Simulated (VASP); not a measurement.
# A VASP study of CdSe (Cadmoselite) (optB86b-vdW): structure first, properties next, part 3 of 3

Aim: relax CdSe (Cadmoselite) with optB86b-vdW, compute its properties on that cell and hold them against experiment. The start is a cell from a database of measured crystal structures.

VASP 6.6.1, plane waves and PAW; the level of theory is named at each step.

So far, gap on the k-mesh (eV): step 2 (full relaxation (optB86b-vdW)) 0.487; step 6 (density of states (optB86b-vdW)) 0.489; step 8 (independent-particle dielectric function (optB86b-vdW)) 0.489; step 10 (a semilocal run for the hybrid's start, PBEsol) 0.467.

## 12. Bands along the symmetry lines (TB-mBJ)

This step: TB-mBJ; plane waves and PAW (Cd, Se) (VASP 6.6.1).

The mesh alone shows little of the dispersion and can miss band extrema, so KPOINTS_OPT adds a path through the symmetry points after the self-consistent cycle. TB-mBJ is a local potential fitted to gaps: it costs far less than a hybrid but gives no energy.

Contents of INCAR:

```
SYSTEM = CdSe
PREC = Accurate
ENCUT = 400
EDIFF = 1E-06
NELM = 150
ISMEAR = 0
SIGMA = 0.05
LREAL = .FALSE.
ALGO = Normal
METAGGA = MBJ
LASPH = .TRUE.
NBANDS = 32
LORBIT = 11
LWAVE = .FALSE.
LCHARG = .FALSE.
KPAR = 4
```

Contents of POSCAR:

```
CdSe
1.0
    4.3360081494      0.0000000000      0.0000000000
   -2.1680040747      3.7550932084      0.0000000000
    0.0000000000      0.0000000000      7.0960939201
Cd Se
2 2
Direct
    0.3333333333      0.6666666667      0.0009583298
    0.6666666667      0.3333333333      0.5009583298
    0.3333333333      0.6666666667      0.3758316702
    0.6666666667      0.3333333333      0.8758316702
```

Contents of KPOINTS:

```
Automatic mesh
0
Gamma
6 6 3
0 0 0
```

Contents of KPOINTS_OPT:

```
Line mode
16
Line-mode
Reciprocal
  0.00000000   0.00000000   0.00000000 GAMMA
  0.50000000   0.00000000   0.00000000 M

  0.50000000   0.00000000   0.00000000 M
  0.33333333   0.33333333   0.00000000 K

  0.33333333   0.33333333   0.00000000 K
  0.00000000   0.00000000   0.00000000 GAMMA

  0.00000000   0.00000000   0.00000000 GAMMA
  0.00000000   0.00000000   0.50000000 A

  0.00000000   0.00000000   0.50000000 A
  0.50000000   0.00000000   0.50000000 L

  0.50000000   0.00000000   0.50000000 L
  0.33333333   0.33333333   0.50000000 H

  0.33333333   0.33333333   0.50000000 H
  0.00000000   0.00000000   0.50000000 A

  0.50000000   0.00000000   0.50000000 L
  0.50000000   0.00000000   0.00000000 M

  0.33333333   0.33333333   0.00000000 K
  0.33333333   0.33333333   0.50000000 H
```

The projector-augmented-wave data sets are Cd and Se (PBE family, release 64).

On the command line:

```sh
$ mpirun -np 4 vasp_std
```

Wall time 4.4 min (4 MPI ranks of AMD EPYC 7R13 (Zen 3), shared host); peak memory 0.84 GiB; 17 min of CPU time.

This functional is a potential without an energy, so its energies, forces and stress mean nothing and are not read.

This step gave:

```
SCF cycles                        : 68
bands                             : 32
irreducible k-points              : 14
Fermi energy                      : 1.252 eV
least gap on mesh and path        : 1.956 eV
least direct gap on mesh and path : 1.956 eV
```

The electronic bands at the labelled points (eV, zero at the valence-band top; v1 is the highest filled band, c1 the lowest empty one):

| point | v4 | v3 | v2 | v1 | c1 | c2 | c3 | c4 |
| --- | --- | --- | --- | --- | --- | --- | --- | --- |
| Γ | -0.64 | -0.05 | 0.00 | 0.00 | 1.96 | 3.32 | 6.73 | 6.73 |
| 0.53 of the way | -1.84 | -1.20 | -0.48 | -0.36 | 3.63 | 4.45 | 6.03 | 6.70 |
| M | -2.26 | -1.57 | -1.10 | -0.64 | 4.15 | 4.30 | 5.60 | 6.96 |
| 0.53 of the way | -2.28 | -1.86 | -1.24 | -1.09 | 4.81 | 5.14 | 5.42 | 7.03 |
| K | -2.58 | -1.59 | -1.59 | -1.42 | 5.19 | 5.48 | 5.48 | 7.79 |
| 0.47 of the way | -2.14 | -1.50 | -0.65 | -0.59 | 4.06 | 5.03 | 6.09 | 6.16 |
| Γ | -0.64 | -0.05 | 0.00 | 0.00 | 1.96 | 3.32 | 6.73 | 6.73 |
| 0.47 of the way | -0.56 | -0.56 | -0.09 | -0.09 | 2.65 | 3.39 | 6.61 | 6.78 |
| A | -0.33 | -0.33 | -0.33 | -0.33 | 3.42 | 3.42 | 6.71 | 6.71 |
| 0.47 of the way | -1.12 | -1.12 | -0.72 | -0.72 | 4.32 | 4.32 | 5.86 | 5.86 |
| L | -1.16 | -1.16 | -1.14 | -1.14 | 3.96 | 3.96 | 5.67 | 5.67 |
| 0.53 of the way | -1.71 | -1.71 | -1.01 | -1.01 | 4.43 | 4.43 | 6.15 | 6.15 |
| H | -2.05 | -2.05 | -0.97 | -0.97 | 4.66 | 4.66 | 6.68 | 6.68 |
| 0.47 of the way | -1.22 | -1.22 | -1.04 | -1.04 | 4.62 | 4.62 | 5.93 | 5.93 |
| A | -0.33 | -0.33 | -0.33 | -0.33 | 3.42 | 3.42 | 6.71 | 6.71 |
| jump to L | -1.16 | -1.16 | -1.14 | -1.14 | 3.96 | 3.96 | 5.67 | 5.67 |
| 0.47 of the way | -1.80 | -1.43 | -0.96 | -0.81 | 3.79 | 4.33 | 5.95 | 5.95 |
| M | -2.26 | -1.57 | -1.10 | -0.64 | 4.15 | 4.30 | 5.60 | 6.96 |
| jump to K | -2.58 | -1.59 | -1.59 | -1.42 | 5.19 | 5.48 | 5.48 | 7.79 |
| 0.47 of the way | -2.45 | -1.59 | -1.30 | -1.30 | 5.13 | 5.13 | 5.57 | 7.24 |
| H | -2.05 | -2.05 | -0.97 | -0.97 | 4.66 | 4.66 | 6.68 | 6.68 |

Of the projections kept (Cd, Se), the largest for each band there; the rest of the weight can lie on other orbitals:

| point | v4 | v3 | v2 | v1 | c1 | c2 | c3 | c4 |
| --- | --- | --- | --- | --- | --- | --- | --- | --- |
| Γ | Se 0.82 | Se 0.83 | Se 0.83 | Se 0.83 | Cd 0.57 | Cd 0.66 | Cd 0.72 | Cd 0.72 |
| M | Se 0.78 | Se 0.83 | Se 0.80 | Se 0.83 | Cd 0.54 | Cd 0.67 | Se 0.56 | Se 0.60 |
| K | Se 0.81 | Se 0.80 | Se 0.80 | Se 0.79 | Cd 0.61 | Se 0.53 | Se 0.53 | Se 0.67 |
| Γ | Se 0.82 | Se 0.83 | Se 0.83 | Se 0.83 | Cd 0.57 | Cd 0.66 | Cd 0.72 | Cd 0.72 |
| A | Se 0.83 | Se 0.83 | Se 0.83 | Se 0.83 | Cd 0.54 | Cd 0.54 | Se 0.57 | Se 0.57 |
| L | Se 0.81 | Se 0.81 | Se 0.82 | Se 0.82 | Cd 0.63 | Cd 0.63 | Cd 0.61 | Cd 0.61 |

The gap moves by +1.47 eV against optB86b-vdW.

## 13. Outcome

| Item | Value |
| --- | --- |
| relaxed volume | 28.88 Å³/atom |
| relaxed conventional cell a, b, c | 4.336, 4.336, 7.096 Å; angles 90.0, 90.0, 120.0° |
| space group after relaxing, within 0.02 Å | P6_3mc (No. 186) |
| band gap | 0.487 eV, direct |
| gap among the points of the DOS mesh alone, an upper bound | 0.489 eV |
| highest zone-centre mode | 183 cm⁻¹ |
| strongest peak of ε2, mean over directions | 4.43 eV |
| band gap (optB86b-vdW + SOC) | 0.366 eV, direct |
| band gap (HSE06) | 1.57 eV, direct |
| band gap (TB-mBJ) | 1.96 eV, direct |

**Reading.** With optB86b-vdW, CdSe (Cadmoselite) relaxes to 28.88 Å³/atom in space group P6_3mc (held by the symmetry of the run) and has a direct gap of 0.487 eV (1.57 eV with HSE06). Against the listed cell the volume lies +3.0 % (a +0.9 %, c +1.2 %). Vibrations at Γ (optB86b-vdW): The highest mode in this list at Γ, 182.8 cm⁻¹, is mostly motion of Se (84 % of the kinetic energy). Band structure (optB86b-vdW + SOC): On this path the gap is direct, 0.37 eV, with the valence top at Γ and the conduction bottom at Γ. Band structure (HSE06): On this path the gap is direct, 1.57 eV, with the valence top at Γ and the conduction bottom at Γ. Bands along the symmetry lines (TB-mBJ): On this path the gap is direct, 1.96 eV, with the valence top at Γ and the conduction bottom at Γ. The other levels ran on the cell relaxed with optB86b-vdW, and without spin-orbit coupling unless named. Semilocal functionals usually underestimate gaps. Modes at Γ alone can't show that the crystal is stable at other wave vectors, and the LO-TO splitting is not included. No search among competing phases was made, and a listed structure need not be the one stable at ambient conditions. All values are for a static lattice at zero temperature.

Calculation against experiment:

| quantity | measured | optB86b-vdW |
| --- | --- | --- |
| lattice constant a (Å) | 4.2996 | 4.336 (+0.8 %) |
| lattice constant c (Å) | 7.0113 | 7.096 (+1.2 %) |

Measured values from arxiv:1211.7126 (2012).

How well it matches: The lattice constant a is off by +0.8 %: fair agreement. The lattice constant c is off by +1.2 %: fair agreement. The grades are ours: good and fair within 0.7 and 1.5 % for the lattice constant a and 0.8 and 2 % for the lattice constant c. For lattice constants the calculation has a static lattice, without zero-point motion or thermal expansion. As a rule both would widen the computed cell, so the excess over experiment is if anything larger than shown.

[Lines on the potential files, build, host, timing and source positions are cut from VASP's logs without a mark.]

[Logs are printed without paths, hosts, clocks, repeated set-up lines and the standing remarks that a program may print on its own settings, such as how far it seeks lower states.]

[Hosts, paths, dates, database ids (printed as entryN), source tags and the programs' standing remarks are cut or masked in the printed files.]

[A measured line is paired with the nearest computed mode of its activity, which favours agreement.]

[In band tables of VASP the shares of atoms and orbitals are scaled to a sum of 1 inside the atoms' spheres.]
